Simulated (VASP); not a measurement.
# BaWO4: input slips in a band-gap run and what they do, part 2 of 2

Aim: see how common mistakes in a band-structure run show up, on BaWO4. The starting structure is a cell with measured lattice constants from the literature and the atomic positions of a computed structure of the Materials Project. The atoms were first relaxed with LDA in that cell, in a run that isn't shown, and the relaxed structure is the one below.

VASP 6.6.1.

Results so far: reference 4.591 eV.

## 4. Bands with a wide metal-type smearing

Level of this step: LDA; plane waves and PAW (W, Ba_sv, O) (VASP).

A slip made on purpose: a wide metal-type smearing. Against step 2 the input has ISMEAR = 1 and SIGMA = 1 (also changed: NELM).

Contents of INCAR:

```
SYSTEM = BaWO4
PREC = Accurate
ENCUT = 460
EDIFF = 1E-06
NELM = 60
ISMEAR = 1
SIGMA = 1
LREAL = .FALSE.
ALGO = Normal
GGA = CA
NBANDS = 68
LASPH = .TRUE.
LORBIT = 11
LWAVE = .FALSE.
LCHARG = .FALSE.
KPAR = 16
```

Contents of POSCAR:

```
BaWO4
1.0
   -2.8150000000      2.8150000000      6.3750000000
    2.8150000000     -2.8150000000      6.3750000000
    2.8150000000      2.8150000000     -6.3750000000
W Ba O
2 2 8
Direct
    0.0000000000      0.0000000000      0.0000000000
    0.7500000000      0.2500000000      0.5000000000
    0.5000000000      0.5000000000      0.0000000000
    0.2500000000      0.7500000000      0.5000000000
    0.5974793108      0.2029774943      0.1430022771
    0.7970225057      0.9400247827      0.3945018165
    0.9529774943      0.3099752173      0.1054981835
    0.2044770338      0.8474793108      0.8945018165
    0.5455229662      0.4025206892      0.6054981835
    0.0599752173      0.4544770338      0.8569977229
    0.6900247827      0.7955229662      0.6430022771
    0.1525206892      0.0470225057      0.3569977229
```

Contents of KPOINTS:

```
Automatic mesh
0
Gamma
6 6 6
0 0 0
```

Contents of KPOINTS_OPT:

```
Line mode
8
Line-mode
Reciprocal
  0.00000000   0.00000000   0.00000000 GAMMA
  0.00000000   0.00000000   0.50000000 X

  0.00000000   0.00000000   0.50000000 X
 -0.09749143   0.09749143   0.50000000 Y

 -0.09749143   0.09749143   0.50000000 Y
 -0.29874571   0.29874571   0.29874571 S

 -0.29874571   0.29874571   0.29874571 S
  0.00000000   0.00000000   0.00000000 GAMMA

  0.00000000   0.00000000   0.00000000 GAMMA
  0.50000000   0.50000000  -0.50000000 Z

  0.50000000   0.50000000  -0.50000000 Z
  0.29874571   0.70125429  -0.29874571 S1

  0.29874571   0.70125429  -0.29874571 S1
  0.00000000   0.50000000   0.00000000 N

  0.00000000   0.50000000   0.00000000 N
  0.25000000   0.25000000   0.25000000 P

  0.25000000   0.25000000   0.25000000 P
  0.50000000   0.50000000  -0.09749143 Y1

  0.50000000   0.50000000  -0.09749143 Y1
  0.50000000   0.50000000  -0.50000000 Z

  0.00000000   0.00000000   0.50000000 X
  0.25000000   0.25000000   0.25000000 P
```

Potentials, in the order of the species: W, Ba_sv and O (LDA family, release 64).

On the command line:

```
> mpirun -np 16 vasp_std
```

The program printed:

```text
[... set-up lines as in an earlier step ...]
 entering main loop
       N       E                     dE             d eps       ncg     rms          rms(c)
DAV:   1     0.419047449485E+03    0.41905E+03   -0.36466E+04  4976   0.982E+02
DAV:   2    -0.998666911681E+02   -0.51891E+03   -0.49390E+03  6428   0.254E+02
DAV:   3    -0.130734292724E+03   -0.30868E+02   -0.30523E+02  5840   0.613E+01
DAV:   4    -0.131409139420E+03   -0.67485E+00   -0.67292E+00  7196   0.764E+00
[...]
DAV:  12    -0.109370501166E+03    0.13974E-04   -0.21261E-04  5788   0.742E-02    0.291E-02
DAV:  13    -0.109370503898E+03   -0.27326E-05   -0.27446E-05  5592   0.168E-02    0.180E-02
DAV:  14    -0.109370504193E+03   -0.29423E-06   -0.29710E-06  4664   0.723E-03
   1 F= -.10937050E+03 E0= -.10959838E+03  d E =0.683617E+00
 Start KPOINTS_OPT (optional k-point list driver)
k-point batch [1-36\88]
       N       E                     dE             ncg
DAV:   1    -0.172724427425E+04   -0.45718E+05     4904
DAV:   2    -0.192319233092E+05   -0.17505E+05     6288
DAV:   3    -0.203569778024E+05   -0.11251E+04     5744
DAV:   4    -0.203818783916E+05   -0.24901E+02     7220
DAV:   5    -0.203820480475E+05   -0.16966E+00     5832
DAV:   6    -0.203820536475E+05   -0.56001E-02     6336
DAV:   7    -0.203820537284E+05   -0.80827E-04     5684
DAV:   8    -0.203820537314E+05   -0.30146E-05     4248
DAV:   9    -0.203820537316E+05   -0.20943E-06     3356
[...]
k-point batch [73-88\88]
       N       E                     dE             ncg
DAV:   1     0.335061300348E+05   -0.27045E+05     2192
DAV:   2     0.256728505963E+05   -0.78333E+04     2808
DAV:   3     0.251716163750E+05   -0.50123E+03     2528
DAV:   4     0.251605145332E+05   -0.11102E+02     3232
DAV:   5     0.251604403786E+05   -0.74155E-01     2520
DAV:   6     0.251604382406E+05   -0.21380E-02     2756
DAV:   7     0.251604382071E+05   -0.33497E-04     2464
DAV:   8     0.251604382060E+05   -0.10472E-05     1892
DAV:   9     0.251604382059E+05   -0.88028E-07     1404
```

It took 2.7 min on 16 MPI ranks of Intel Xeon Platinum 8259CL at 2.50GHz (Skylake/Cascade Lake), shared host; peak memory 12 GiB; 42 min of CPU time.

OUTCAR, selected parts (step 4):

```text
  Total       -4.5740811     -4.5740811     -5.2071014      0.0000000      0.0000000      0.0000000
  in kB      -36.2674869    -36.2674869    -41.2866491      0.0000001      0.0000000      0.0000000
  external PRESSURE =     -37.9405410 kB  Pullay stress =       0.0000000 kB

 POSITION                                       TOTAL-FORCE (eV/Angst)
 -----------------------------------------------------------------------------------
      0.00000      0.00000      0.00000         0.000000     -0.000000      0.000000
     -0.00000      2.81500      3.18750         0.000000     -0.000000      0.000000
      0.00000      0.00000      6.37500         0.000000     -0.000000      0.000000
      2.81500     -0.00000      3.18750         0.000000     -0.000000      0.000000
     -0.70797      1.51307      4.19127        -0.017816     -0.032292      0.001840
      1.51307      0.70797      8.55873        -0.032292      0.017816     -0.001840
     -1.51307      2.10703      7.37877         0.032292     -0.017816      0.001840
      4.32807      0.70797      1.00377        -0.032292      0.017816      0.001840
      1.30193      2.10703      2.18373         0.032292     -0.017816     -0.001840
      3.52297      1.30193     -2.18373         0.017816      0.032292      0.001840
      2.10703      1.51307      5.37123        -0.017816     -0.032292     -0.001840
      0.70797      1.30193     -1.00377         0.017816      0.032292     -0.001840
 -----------------------------------------------------------------------------------
    total drift:                               -0.000000     -0.000000      0.000000

  FREE ENERGIE OF THE ION-ELECTRON SYSTEM (eV)
  ---------------------------------------------------
  free  energy   TOTEN  =      -109.3705041925 eV

  energy  without entropy=     -110.0541210151  energy(sigma->0) =     -109.59837647

[... 2 parts as in an earlier step ...]

[... 1 further part left out ...]
[key lines of the parts left out:]
E-fermi :   0.2759
```

With a wide metal-type smearing the gap is 4.611 eV, +0.020 eV from the reference.

## 5. Bands with no empty bands

A slip made on purpose: no empty bands. Against step 2 the input has NBANDS = 40 and no band path (also changed: NELM).

INCAR: that of step 4 with these lines changed.

```diff
@@ -5,4 +5,4 @@
 NELM = 60
-ISMEAR = 1
-SIGMA = 1
+ISMEAR = 0
+SIGMA = 0.03
 LREAL = .FALSE.
@@ -10,3 +10,3 @@
 GGA = CA
-NBANDS = 68
+NBANDS = 40
 LASPH = .TRUE.
```

POSCAR is that of step 4.

KPOINTS is that of step 4.

On the command line:

```
> mpirun -np 16 vasp_std
```

The program printed:

```text
[... set-up lines as in an earlier step ...]
 entering main loop
       N       E                     dE             d eps       ncg     rms          rms(c)
DAV:   1     0.592447345358E+03    0.59245E+03   -0.39149E+04  2944   0.167E+03
DAV:   2    -0.777670821292E+02   -0.67021E+03   -0.67021E+03  4016   0.385E+02
DAV:   3    -0.130231627121E+03   -0.52465E+02   -0.52465E+02  3136   0.118E+02
DAV:   4    -0.131869313559E+03   -0.16377E+01   -0.16377E+01  3592   0.206E+01
[...]
DAV:  14    -0.109781331343E+03   -0.32681E-05   -0.37013E-05  3544   0.232E-02    0.140E-02
DAV:  15    -0.109781328494E+03    0.28484E-05   -0.15342E-05  2880   0.147E-02    0.341E-03
DAV:  16    -0.109781328420E+03    0.74691E-07   -0.13877E-06  1440   0.527E-03
 -----------------------------------------------------------------------------
|                                                                             |
|           W    W    AA    RRRRR   N    N  II  N    N   GGGG   !!!           |
|           W    W   A  A   R    R  NN   N  II  NN   N  G    G  !!!           |
|           W    W  A    A  R    R  N N  N  II  N N  N  G       !!!           |
|           W WW W  AAAAAA  RRRRR   N  N N  II  N  N N  G  GGG   !            |
|           WW  WW  A    A  R   R   N   NN  II  N   NN  G    G                |
|           W    W  A    A  R    R  N    N  II  N    N   GGGG   !!!           |
|                                                                             |
|     Your highest band is occupied at some k-points! Unless you are          |
|     performing a calculation for an insulator or semiconductor, without     |
|     unoccupied bands, you have included TOO FEW BANDS!! Please increase     |
|     the parameter NBANDS in file INCAR to ensure that the highest band      |
|     is unoccupied at all k-points. It is always recommended to include      |
|     a few unoccupied bands to accelerate the convergence of                 |
|     molecular-dynamics runs (even for insulators or semiconductors),        |
|     since the presence of unoccupied bands improves wavefunction            |
|     prediction and helps to suppress 'band-crossings'.                      |
|                                                                             |
 -----------------------------------------------------------------------------

   1 F= -.10978133E+03 E0= -.10978133E+03  d E =-.279705E-15
```

The job ended after 51 s (16 MPI ranks; peak memory 8.2 GiB; 13 min of CPU time).

OUTCAR, selected parts (step 5):

```text
  Total       -4.4496205     -4.4496205     -5.1892547      0.0000000      0.0000000      0.0000000
  in kB      -35.2806502    -35.2806502    -41.1451446      0.0000002      0.0000000      0.0000000
  external PRESSURE =     -37.2354817 kB  Pullay stress =       0.0000000 kB

 POSITION                                       TOTAL-FORCE (eV/Angst)
 -----------------------------------------------------------------------------------
      0.00000      0.00000      0.00000        -0.000000      0.000000     -0.000000
     -0.00000      2.81500      3.18750        -0.000000     -0.000000     -0.000000
      0.00000      0.00000      6.37500        -0.000000      0.000000     -0.000000
      2.81500     -0.00000      3.18750        -0.000000     -0.000000     -0.000000
     -0.70797      1.51307      4.19127        -0.003691     -0.007902     -0.017724
      1.51307      0.70797      8.55873        -0.007902      0.003691      0.017724
     -1.51307      2.10703      7.37877         0.007902     -0.003691     -0.017724
      4.32807      0.70797      1.00377        -0.007902      0.003691     -0.017724
      1.30193      2.10703      2.18373         0.007902     -0.003691      0.017724
      3.52297      1.30193     -2.18373         0.003691      0.007902     -0.017724
      2.10703      1.51307      5.37123        -0.003691     -0.007902      0.017724
      0.70797      1.30193     -1.00377         0.003691      0.007902      0.017724
 -----------------------------------------------------------------------------------
    total drift:                               -0.000000     -0.000000      0.000000

  FREE ENERGIE OF THE ION-ELECTRON SYSTEM (eV)
  ---------------------------------------------------
  free  energy   TOTEN  =      -109.7813284196 eV

  energy  without entropy=     -109.7813284196  energy(sigma->0) =     -109.78132842

[... 1 part as in an earlier step ...]

[... 2 further parts left out ...]
[key lines of the parts left out:]
E-fermi :  -0.0001
```

The run converges, yet it holds no empty band, so no gap can be read from it.

## 6. Bands with one electron missing

A slip made on purpose: one electron missing. Against step 2 the input has NELECT = 79 (also changed: NELM).

INCAR: that of step 5 with these lines changed.

```diff
@@ -10,3 +10,3 @@
 GGA = CA
-NBANDS = 40
+NBANDS = 68
 LASPH = .TRUE.
@@ -16 +16,2 @@
 KPAR = 16
+NELECT = 79
```

POSCAR is that of step 5.

KPOINTS is that of step 5.

KPOINTS_OPT is that of step 4.

On the command line:

```
> mpirun -np 16 vasp_std
```

The program printed:

```text
[... set-up lines as in an earlier step ...]
 entering main loop
       N       E                     dE             d eps       ncg     rms          rms(c)
DAV:   1     0.408596465418E+03    0.40860E+03   -0.35652E+04  4976   0.962E+02
DAV:   2    -0.983499590443E+02   -0.50695E+03   -0.48525E+03  6428   0.251E+02
DAV:   3    -0.128457081786E+03   -0.30107E+02   -0.29730E+02  5840   0.602E+01
DAV:   4    -0.129126182191E+03   -0.66910E+00   -0.66709E+00  7196   0.756E+00
DAV:   5    -0.129130696456E+03   -0.45143E-02   -0.45136E-02  5800   0.658E-01BRMIX: very serious problems
 the old and the new charge density differ
 old charge density:    80.00000 new   79.00000
BRMIX: very serious problems
 the old and the new charge density differ
 old charge density:    80.00000 new   79.00000
BRMIX: very serious problems
 the old and the new charge density differ
 old charge density:    80.00000 new   79.00000
BRMIX: very serious problems
 the old and the new charge density differ
 old charge density:    80.00000 new   79.00000
BRMIX: very serious problems
 the old and the new charge density differ
[...]
1 F= -.10941748E+03 E0= -.10941345E+03  d E =-.805573E-02
 Start KPOINTS_OPT (optional k-point list driver)
k-point batch [1-36\88]
       N       E                     dE             ncg
DAV:   1    -0.252298402838E+04   -0.45699E+05     4904
DAV:   2    -0.196207586951E+05   -0.17098E+05     6312
DAV:   3    -0.207053014207E+05   -0.10845E+04     5696
DAV:   4    -0.207296688066E+05   -0.24367E+02     7236
DAV:   5    -0.207298239435E+05   -0.15514E+00     5808
DAV:   6    -0.207298280693E+05   -0.41258E-02     6368
DAV:   7    -0.207298281593E+05   -0.90039E-04     5688
DAV:   8    -0.207298281627E+05   -0.34576E-05     4312
DAV:   9    -0.207298281630E+05   -0.22435E-06     3372
[...]
k-point batch [73-88\88]
       N       E                     dE             ncg
DAV:   1     0.325400975603E+05   -0.26933E+05     2192
DAV:   2     0.248863042907E+05   -0.76538E+04     2828
DAV:   3     0.244079174500E+05   -0.47839E+03     2520
DAV:   4     0.243971545119E+05   -0.10763E+02     3208
DAV:   5     0.243970849765E+05   -0.69535E-01     2512
DAV:   6     0.243970830766E+05   -0.18999E-02     2712
DAV:   7     0.243970830411E+05   -0.35577E-04     2480
DAV:   8     0.243970830399E+05   -0.11554E-05     1868
DAV:   9     0.243970830398E+05   -0.82164E-07     1420
```

It took 2.6 min on 16 MPI ranks; peak memory 12 GiB; 41 min of CPU time.

From OUTCAR (step 6):

```text
  Total      -10.0683504    -10.0683504    -10.2338624      0.0000000      0.0000000      0.0000000
  in kB      -79.8310657    -79.8310657    -81.1433956      0.0000002      0.0000000      0.0000000
  external PRESSURE =     -80.2685090 kB  Pullay stress =       0.0000000 kB

 POSITION                                       TOTAL-FORCE (eV/Angst)
 -----------------------------------------------------------------------------------
      0.00000      0.00000      0.00000         0.000000     -0.000000     -0.000000
     -0.00000      2.81500      3.18750        -0.000000      0.000000     -0.000000
      0.00000      0.00000      6.37500         0.000000     -0.000000     -0.000000
      2.81500     -0.00000      3.18750        -0.000000      0.000000     -0.000000
     -0.70797      1.51307      4.19127        -0.037929     -0.012458      0.066830
      1.51307      0.70797      8.55873        -0.012458      0.037929     -0.066830
     -1.51307      2.10703      7.37877         0.012458     -0.037929      0.066830
      4.32807      0.70797      1.00377        -0.012458      0.037929      0.066830
      1.30193      2.10703      2.18373         0.012458     -0.037929     -0.066830
      3.52297      1.30193     -2.18373         0.037929      0.012458      0.066830
      2.10703      1.51307      5.37123        -0.037929     -0.012458     -0.066830
      0.70797      1.30193     -1.00377         0.037929      0.012458     -0.066830
 -----------------------------------------------------------------------------------
    total drift:                               -0.000000     -0.000000      0.000000

  FREE ENERGIE OF THE ION-ELECTRON SYSTEM (eV)
  ---------------------------------------------------
  free  energy   TOTEN  =      -109.4174775837 eV

  energy  without entropy=     -109.4094218533  energy(sigma->0) =     -109.41344972

[... 2 parts as in an earlier step ...]

[... 1 further part left out ...]
[key lines of the parts left out:]
E-fermi :  -0.5436
```

With one electron missing there is no gap to read, since by its occupations the run counts as a metal (its levels may still leave one).

## 7. Comparison

| run | ended | gap (eV) | change (eV) | core minutes |
| --- | --- | --- | --- | --- |
| reference | converged | 4.591 | - | 87.0 |
| too few electronic steps | not converged | - | - | 18.4 |
| a wide metal-type smearing | converged | 4.611 | 0.02 | 42.7 |
| no empty bands | converged | - | - | 13.6 |
| one electron missing | converged | none | - | 42.4 |

Core minutes are wall time times ranks of the run shown, on a shared host.

## 8. Summary of results

```json
{"reference gap": "4.591 eV", "gap with a wide metal-type smearing": "4.611 eV", "gap with one electron missing": "none to read from the occupations", "run with too few electronic steps": "not converged", "run with no empty bands": "converged"}
```

What this shows: The run with too few electronic steps didn't converge. The run without empty bands converged, and still can't show a gap. Finished, but with signs in the output that stand out against the reference: a wide metal-type smearing, with the gap changed by +0.02 eV (signs: a large entropy term in the energy); one electron missing, with no gap to read, since by its occupations the run counts as a metal (its levels may still leave one) (signs: a warning on the charge density, a stress of up to 8.1 GPa and forces of up to 0.08 eV/Å). Further runs on this material are not shown.

[Lines on the potential files, build, host, timing and source positions are cut from VASP's logs without a mark.]

[Logs are printed without paths, hosts, clocks, repeated set-up lines and the standing remarks that a program may print on its own settings, such as how far it seeks lower states.]

[Hosts, paths, dates, database ids (printed as entryN), source tags and the programs' standing remarks are cut or masked in the printed files.]
